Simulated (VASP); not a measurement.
# Hf8Si7O32 (a cell with a defect) in VASP: single point with PBE

Aim: the single point of Hf8Si7O32 (a cell with a defect) with PBE.

Everything below comes from runs of VASP 6.6.1. Logs are shortened: lines on timing, memory, paths and dates and some standing lists are left out, and cuts for length are marked.

**1. The cell of the first run**

The cell holds a defect, 47 atoms: a = 8.963 Å, b = 8.963 Å, c = 8.963 Å, α = 95.71°, β = 116.76°, γ = 116.76°.

**2. Single point, PBE (atoms taken out, then relaxed in part)**

INCAR

```
ALGO = Normal
EDIFF = 1E-7
ENCUT = 520
GGA = PE
ISIF = 2
ISMEAR = 0
LASPH = T
LCHARG = T
LELF = T
LREAL = Auto
LVHAR = T
LWAVE = F
NBANDS = 179
NELECT = 302.0
NELM = 100
PREC = Accurate
SIGMA = 0.01
```

KPOINTS

```
Automatic mesh
0
Gamma
  2 2 2
  0.5 0.5 0.5
```

POSCAR

```
Hf8Si7O32
1.0
    0.0000000000      6.6454904175     -6.0144475520
   -6.6454904175      0.0000000000      6.0144475520
    6.6454904175      0.0000000000      6.0144475520
Hf Si O
8 7 32
Direct
    0.5000000000      0.3750000000      0.3750000000
    0.0000000000      0.1161235880      0.6161235880
    0.5000000000      0.8750000000      0.8750000000
    0.0000000000      0.6338764120      0.1338764120
    0.4948099626      0.2490397418      0.7490397418
    0.0000000000     -0.0042297793      0.0009602582
    0.5051900374      0.7542297793      0.2542297793
    0.0000000000      0.5009602582      0.4957702207
    0.5000000000      0.6250000000      0.6250000000
    1.0000000000      0.3750000000      0.8750000000
    0.5000000000      0.1250000000      0.1250000000
    0.4959491043      0.0004742198      0.5004742198
    0.0000000000      0.7495257802      0.7454748845
    0.5040508957      0.5045251155      0.0045251155
    0.0000000000      0.2454748845      0.2495257802
    0.3191971428      0.8186407179      0.3186407179
    0.8142350214      0.5675505446      0.5635729422
    0.3146725210      0.3240786673      0.8240786673
    0.8142350214      0.0635729422      0.0675505446
    0.0000000000      0.6711701773      0.3678115126
    0.5039008529      0.4452708407      0.6280411705
    0.0000000000      0.1926921161      0.8786905155
    0.4960991471      0.9413699878      0.1241403176
    0.1857649786      0.2493379207      0.2533155231
    0.6853274790      0.0094061463      0.5094061463
    0.1857649786      0.7533155231      0.7493379207
    0.6808028572      0.4994435752     -0.0005564248
    0.0000000000      0.8678115126      0.1711701773
    0.4960991471      0.6241403176      0.4413699878
    1.0000000000      0.3786905155      0.6926921161
    0.5039008529      0.1280411705      0.9452708407
    0.1966413353      0.0788298227      0.5788298227
    0.6827703298      0.8086300122      0.8047291593
    0.1859983994      0.5573078839      0.0573078839
    0.6827703298      0.3047291593      0.3086300122
    1.0000000000      0.2505564248      0.4313592821
    0.4960223976      0.9966844769      0.6824494554
    1.0000000000      0.7405938537      0.9259213327
    0.5039776024      0.5006620793      0.1864270578
    0.8033586647      0.8821884874      0.3821884874
    0.3172296702      0.6219588295      0.6258596824
    0.8140016006      0.3713094845      0.8713094845
    0.3172296702      0.1258596824      0.1219588295
    0.4960223976      0.1824494554      0.4966844769
    0.0000000000      0.9313592821      0.7505564248
    0.5039776024      0.6864270578      1.0006620793
    0.0000000000      0.4259213327      0.2405938537
```

Potentials or basis: VASP PAW PBE potentials, release 64 (Hf_pv, Si, O).

Launch:

```
> cat potpaw_PBE.64/Hf_pv/POTCAR potpaw_PBE.64/Si/POTCAR potpaw_PBE.64/O/POTCAR > POTCAR
> mpirun -np 1 vasp_std > vasp.out
```

OUTCAR:

```text
EDIFF = 1E-7
   ENCUT = 520
   GGA = PE
   ISIF = 2
   ISMEAR = 0
   LASPH = T
   LREAL = Auto
   NELECT = 302.0
   NELM = 100
   PREC = Accurate

 ion  position               nearest neighbor table
   1  0.500  0.375  0.375-  24 2.13  17 2.13  39 2.13  44 2.13  21 2.27  43 2.27  35 2.27  29 2.27
                             9 3.01  11 3.01   5 3.66   8 3.66   6 3.66   7 3.66
   2  0.000  0.116  0.616-  32 2.09  40 2.09  36 2.14  45 2.14  18 2.18  25 2.18  22 2.39  30 2.39
                            10 3.11   7 3.57   5 3.57   8 3.72   6 3.72
   3  0.500  0.875  0.875-  26 2.13  19 2.13  46 2.13  37 2.13  31 2.27  33 2.27  41 2.27  23 2.27
                             9 3.01  11 3.01   5 3.66   6 3.66   8 3.66   7 3.66
   4  0.000  0.634  0.134-  20 2.09  28 2.09  16 2.14  27 2.14  38 2.18  47 2.18  34 2.39  42 2.39
                            10 3.11   8 3.57   6 3.57   7 3.72   5 3.72
   5  0.495  0.249  0.749-  32 2.00  31 2.15  21 2.15  42 2.17  27 2.26  37 2.29  44 2.29  18 2.32
                            12 3.00  14 3.02   2 3.57   1 3.66   3 3.66   4 3.72
   6  0.000  0.996  0.001-  28 2.00  33 2.15  43 2.15  22 2.17  45 2.26  24 2.29  19 2.29  38 2.32
                            15 3.00  13 3.02   4 3.57   1 3.66   3 3.66   2 3.72
   7  0.505  0.754  0.254-  40 2.00  29 2.15  23 2.15  34 2.17  16 2.26  39 2.29  46 2.29  25 2.32
                            14 3.00  12 3.02   2 3.57   3 3.66   1 3.66   4 3.72
   8  0.000  0.501  0.496-  20 2.00  35 2.15  41 2.15  30 2.17  36 2.26  26 2.29  17 2.29  47 2.32
                            13 3.00  15 3.02   4 3.57   3 3.66   1 3.66   2 3.72
   9  0.500  0.625  0.625-  29 1.63  33 1.63  41 1.63  21 1.63   1 3.01   3 3.01
  10  0.000  0.375  0.875-  22 1.64  30 1.64  34 1.64  42 1.64   2 3.11   4 3.11
  11  0.500  0.125  0.125-  23 1.63  35 1.63  43 1.63  31 1.63   1 3.01   3 3.01
  12  0.496  0.000  0.500-  16 1.63  25 1.63  37 1.63  44 1.63   5 3.00   7 3.02
  13  0.000  0.750  0.745-  45 1.63  38 1.63  17 1.63  26 1.63   8 3.00   6 3.02
  14  0.504  0.505  0.005-  27 1.63  18 1.63  39 1.63  46 1.63   7 3.00   5 3.02
  15  0.000  0.245  0.250-  36 1.63  47 1.63  19 1.63  24 1.63   6 3.00   8 3.02
  16  0.319  0.819  0.319-  12 1.63   4 2.14   7 2.26
  17  0.814  0.568  0.564-  13 1.63   1 2.13   8 2.29
[... 16 lines left out ...]
  34  0.186  0.557  0.057-  10 1.64   7 2.17   4 2.39
  35  0.683  0.305  0.309-  11 1.63   8 2.15   1 2.27
  36  0.000  0.251  0.431-  15 1.63   2 2.14   8 2.26
  37  0.496  0.997  0.682-  12 1.63   3 2.13   5 2.29
  38  0.000  0.741  0.926-  13 1.63   4 2.18   6 2.32
  39  0.504  0.501  0.186-  14 1.63   1 2.13   7 2.29
  40  0.803  0.882  0.382-   7 2.00   2 2.09
  41  0.317  0.622  0.626-   9 1.63   8 2.15   3 2.27
  42  0.814  0.371  0.871-  10 1.64   5 2.17   4 2.39
  43  0.317  0.126  0.122-  11 1.63   6 2.15   1 2.27
  44  0.496  0.182  0.497-  12 1.63   1 2.13   5 2.29
  45  0.000  0.931  0.751-  13 1.63   2 2.14   6 2.26
  46  0.504  0.686  0.001-  14 1.63   3 2.13   7 2.29
  47  0.000  0.426  0.241-  15 1.63   4 2.18   8 2.32

  LATTYP: Found a body centered tetragonal cell.
 ALAT       =     9.3981426770
 C/A-ratio  =     1.2799225887

  Lattice vectors:

 A1 = (   6.6454904175,   0.0000000000,  -6.0144475520)
 A2 = (  -6.6454904175,   0.0000000000,  -6.0144475520)
 A3 = (   0.0000000000,   6.6454904175,   6.0144475520)

Analysis of symmetry for initial positions (statically):
=====================================================================
 Subroutine PRICEL returns:
 Original cell was already a primitive cell.

 Routine SETGRP: Setting up the symmetry group for a
 body centered tetragonal supercell.

 Subroutine GETGRP returns: Found  8 space group operations
 (whereof  2 operations were pure point group operations)
 out of a pool of 16 trial point group operations.

The static configuration has the point symmetry C_1h.
 The point group associated with its full space group is D_2d.

Analysis of symmetry for dynamics (positions and initial velocities):
=====================================================================
 Subroutine PRICEL returns:
 Original cell was already a primitive cell.

 Routine SETGRP: Setting up the symmetry group for a
 body centered tetragonal supercell.

 Subroutine GETGRP returns: Found  8 space group operations
 (whereof  2 operations were pure point group operations)
 out of a pool of 16 trial point group operations.

The dynamic configuration has the point symmetry C_1h.
 The point group associated with its full space group is D_2d.

 Subroutine INISYM returns: Found  8 space group operations
 (whereof  2 operations are pure point group operations),
 and found     1 'primitive' translations

[... 111 lines left out ...]
                47          47

----------------------------------------------------------------------------------------

 KPOINTS: Automatic mesh

Automatic generation of k-mesh.
 Grid dimensions read from file:
 generate k-points for:    2    2    2

 Generating k-lattice:

  Cartesian coordinates                     Fractional coordinates (reciprocal lattice)
     0.000000000  0.075238992  0.000000000     0.500000000  0.000000000  0.000000000
    -0.037619496  0.037619496  0.041566577    -0.000000000  0.500000000  0.000000000
     0.037619496  0.037619496  0.041566577    -0.000000000  0.000000000  0.500000000

  Length of vectors
     0.075238992  0.067514690  0.067514690

  Shift w.r.t. Gamma in fractional coordinates (k-lattice)
     0.500000000  0.500000000  0.500000000

 Subroutine IBZKPT returns following result:
 ===========================================

 Found      3 irreducible k-points:

 Following reciprocal coordinates:
            Coordinates               Weight
  0.250000  0.250000  0.250000      2.000000
 -0.250000  0.250000  0.250000      2.000000
  0.250000 -0.250000  0.250000      4.000000
   k-points           NKPTS =      3   k-points in BZ     NKDIM =      3   number of bands    NBANDS=    179
   number of dos      NEDOS =    301   number of ions     NIONS =     47
   total plane-waves  NPLWV = 343000
   dimension x,y,z NGX =    70 NGY =   70 NGZ =   70
   dimension x,y,z NGXF=   140 NGYF=  140 NGZF=  140
   ions per type =               8   7  32
   NGX,Y,Z   is equivalent  to a cutoff of  12.98, 12.98, 12.98 a.u.
   NGXF,Y,Z  is equivalent  to a cutoff of  25.97, 25.97, 25.97 a.u.
 SYSTEM =  unknown system
   PREC   = accura    normal or accurate (medium, high low for compatibility)
   ISTART =      0    job   : 0-new  1-cont  2-samecut
   ICHARG =      2    charge: 1-file 2-atom 10-const
   ISPIN  =      1    spin polarized calculation?
   LNONCOLLINEAR =      F non collinear calculations
   LSORBIT =      F    spin-orbit coupling
   LASPH  =      T    aspherical Exc in radial PAW
   ENCUT  =  520.0 eV  38.22 Ry    6.18 a.u.  16.67 16.67 16.67*2*pi/ulx,y,z
   NELM   =    100;   NELMIN=  2; NELMDL= -5     # of ELM steps
   EDIFF  = 0.1E-06   stopping-criterion for ELM
   LREAL  =      T    real-space projection
   EDIFFG = 0.1E-05   stopping-criterion for IOM
   NSW    =      0    number of steps for IOM
   IBRION =     -1    ionic relax: 0-MD 1-quasi-New 2-CG
   NFREE  =      0    steps in history (QN), initial steepest desc. (CG)
   ISIF   =      2    stress and relaxation
   ISYM   =      2    0-nonsym 1-usesym 2-fastsym
   POTIM  = 0.5000    time-step for ionic-motion
   TEBEG  =    0.0;   TEEND  =   0.0 temperature during run
   PSTRESS=    0.0 pullay stress
   NELECT =     302.0000    total number of electrons
   NUPDOWN=      -1.0000    fix difference up-down
   EMIN   =  10.00;   EMAX   =-10.00  energy-range for DOS
   EFERMI =   0.00;   METHOD = LEGACY
   ISMEAR =     0;   SIGMA  =   0.01  broadening in eV -4-tet -1-fermi 0-gaus
   EFERMI_NEDOS =   21; number of points for ismear=-14 and -15
   IALGO  =     38    algorithm
   IMIX   =      4    mixing-type and parameters
     AMIX     =   0.40;   BMIX     =  1.00
     AMIX_MAG =   1.60;   BMIX_MAG =  1.00
  volume/ion in A,a.u.               =      11.30        76.27
  Fermi-wavevector in a.u.,A,eV,Ry     =   1.356180  2.562808 25.024150  1.839223
  Thomas-Fermi vector in A             =   2.483205
   LORBIT       =      0    0 simple, 1 ext, 2 COOP (PROOUT), +10 PAW based schemes
   GGA     = PE    functional components
   LHFCALC =     F    Hartree Fock is set to
   AEXX    =    0.0000 exact exchange contribution
   IVDW    =     0    specifies the selected vdW correction
   LEPSILON=     F    determine dielectric tensor
   LRPA    =     F    only Hartree local field effects (RPA)
 non-spin polarized calculation
 Gauss-broadening in eV      SIGMA  =   0.01
  energy-cutoff  :      520.00
  volume of cell :      531.23
 maximum number of plane-waves:     14292
 NGX is ok and might be reduce to    70
   NGX = 33   NGY = 33   NGZ = 33

 number of electron     302.0000001 magnetization

 Free energy of the ion-electron system (eV)
  ---------------------------------------------------
  ext. energy  EPLUGINS =         0.00000000
  ---------------------------------------------------
  free energy    TOTEN  =      -407.95036295 eV

  energy without entropy =     -407.94517509  energy(sigma->0) =     -407.94776902

 E-fermi :   2.9447     XC(G=0): -10.8465

 val. band max:        2.9417621610   @ k =  -0.2500   0.2500   0.2500
 cond. band min:       2.9475424890   @ k =   0.2500   0.2500   0.2500
 fundamental gap:      0.0057803279
 Fermi energy:         2.9446522629

 k-point     1 :       0.2500    0.2500    0.2500
  band No.  band energies     occupation
      1     -27.0865      2.00000
      2     -27.0865      2.00000
      3     -27.0805      2.00000
      4     -27.0728      2.00000
      5     -27.0688      2.00000
      6     -27.0609      2.00000
[... 487 lines left out ...]
    162       8.7398      0.00000
    163       8.8885      0.00000
 [bands above 163 left out]

------------------------ aborting loop because EDIFF is reached ----------------------------------------

  FORCE on cell =-STRESS in cart. coord.  units (eV):
  Direction    XX          YY          ZZ          XY          YZ          ZX
  --------------------------------------------------------------------------------------
  -------------------------------------------------------------------------------------
  Total       18.9106981     18.9106981     18.9879873      0.0000000      0.0000000     -0.0000000
  in kB       57.0345912     57.0345912     57.2676953      0.0000000      0.0000000     -0.0000000
  external PRESSURE =      57.1122926 kB  Pullay stress =       0.0000000 kB

 VOLUME and BASIS-vectors are now :
 -----------------------------------------------------------------------------
  energy-cutoff  :      520.00
  volume of cell :      531.23
      direct lattice vectors                 reciprocal lattice vectors
     0.000000000  6.645490417 -6.014447552     0.000000000  0.150477984  0.000000000
    -6.645490417  0.000000000  6.014447552    -0.075238992  0.075238992  0.083133155
     6.645490417  0.000000000  6.014447552     0.075238992  0.075238992  0.083133155

 POSITION                                       TOTAL-FORCE (eV/Angst)
 -----------------------------------------------------------------------------------
      0.00000      3.32275      1.50361         0.000000     -0.000000     -0.000000
      3.32275      0.00000      4.40406         0.000000     -0.000000     -0.064833
      0.00000      3.32275      7.51806         0.000000     -0.000000     -0.000000
     -3.32275      0.00000      4.61761         0.000000     -0.000000      0.064833
      3.32275      3.28825      3.02689         0.000000      0.016650      0.005733
     -6.61100      0.00000      5.99478        -0.016650     -0.000000     -0.005733
[... 39 lines left out ...]
     -4.55724      3.34918      1.10131        -0.126595     -0.002360      0.122764
     -1.23159      0.00000      4.00872        -0.140493     -0.000000      0.134382
 -----------------------------------------------------------------------------------
    total drift:                                0.000000     -0.000006     -0.000004

  FREE ENERGIE OF THE ION-ELECTRON SYSTEM (eV)
  ---------------------------------------------------
  free  energy   TOTEN  =      -407.9503629550 eV

  energy  without entropy=     -407.9451750921  energy(sigma->0) =     -407.94776902
```

Wall time 14 min (1 thread of Intel Xeon Platinum 8488C (Sapphire Rapids), shared host); peak memory 0.78 GiB.

What came out:

| Property | Result |
| --- | --- |
| Free energy | -407.9504 eV |
| Largest force | 0.194 eV/Å |

Forces on the atoms (eV/Å):
```
Hf   0.000  0.000  0.000
Hf   0.000  0.000 -0.065
Hf   0.000  0.000  0.000
Hf   0.000  0.000  0.065
Hf   0.000  0.017  0.006
Hf  -0.017  0.000 -0.006
Hf   0.000 -0.017  0.006
Hf   0.017  0.000 -0.006
Si   0.000  0.000  0.000
Si   0.000  0.000  0.000
Si   0.000  0.000  0.000
Si   0.000 -0.014  0.021
Si  -0.014  0.000 -0.021
Si   0.000  0.014  0.021
Si   0.014  0.000 -0.021
O    0.000 -0.134 -0.136
O    0.002 -0.127 -0.123
O    0.000 -0.140 -0.134
O   -0.002 -0.127 -0.123
O    0.049  0.000 -0.120
O    0.126 -0.006 -0.129
O    0.135  0.000 -0.111
O    0.126  0.006 -0.129
O   -0.002  0.127 -0.123
O    0.000  0.140 -0.134
O    0.002  0.127 -0.123
O    0.000  0.134 -0.136
O   -0.049  0.000 -0.120
O   -0.126  0.006 -0.129
O   -0.135  0.000 -0.111
O   -0.126 -0.006 -0.129
O    0.000  0.049  0.120
O    0.006  0.126  0.129
O    0.000  0.135  0.111
O   -0.006  0.126  0.129
O    0.134  0.000  0.136
O    0.127  0.002  0.123
O    0.140  0.000  0.134
O    0.127 -0.002  0.123
O    0.000 -0.049  0.120
O   -0.006 -0.126  0.129
O    0.000 -0.135  0.111
O    0.006 -0.126  0.129
O   -0.127  0.002  0.123
O   -0.134  0.000  0.136
O   -0.127 -0.002  0.123
O   -0.140  0.000  0.134
```

Caveat: the k points lie up to 0.42 Å⁻¹ apart; the cell carries a net charge on a neutralising background, which shifts energy and pressure; the cell differs from its parent crystal (atoms taken out, then relaxed in part); the cell is charged against a uniform background, so pressure and absolute levels hang on convention; spin-orbit coupling is left out, which moves the levels of the heavy elements.
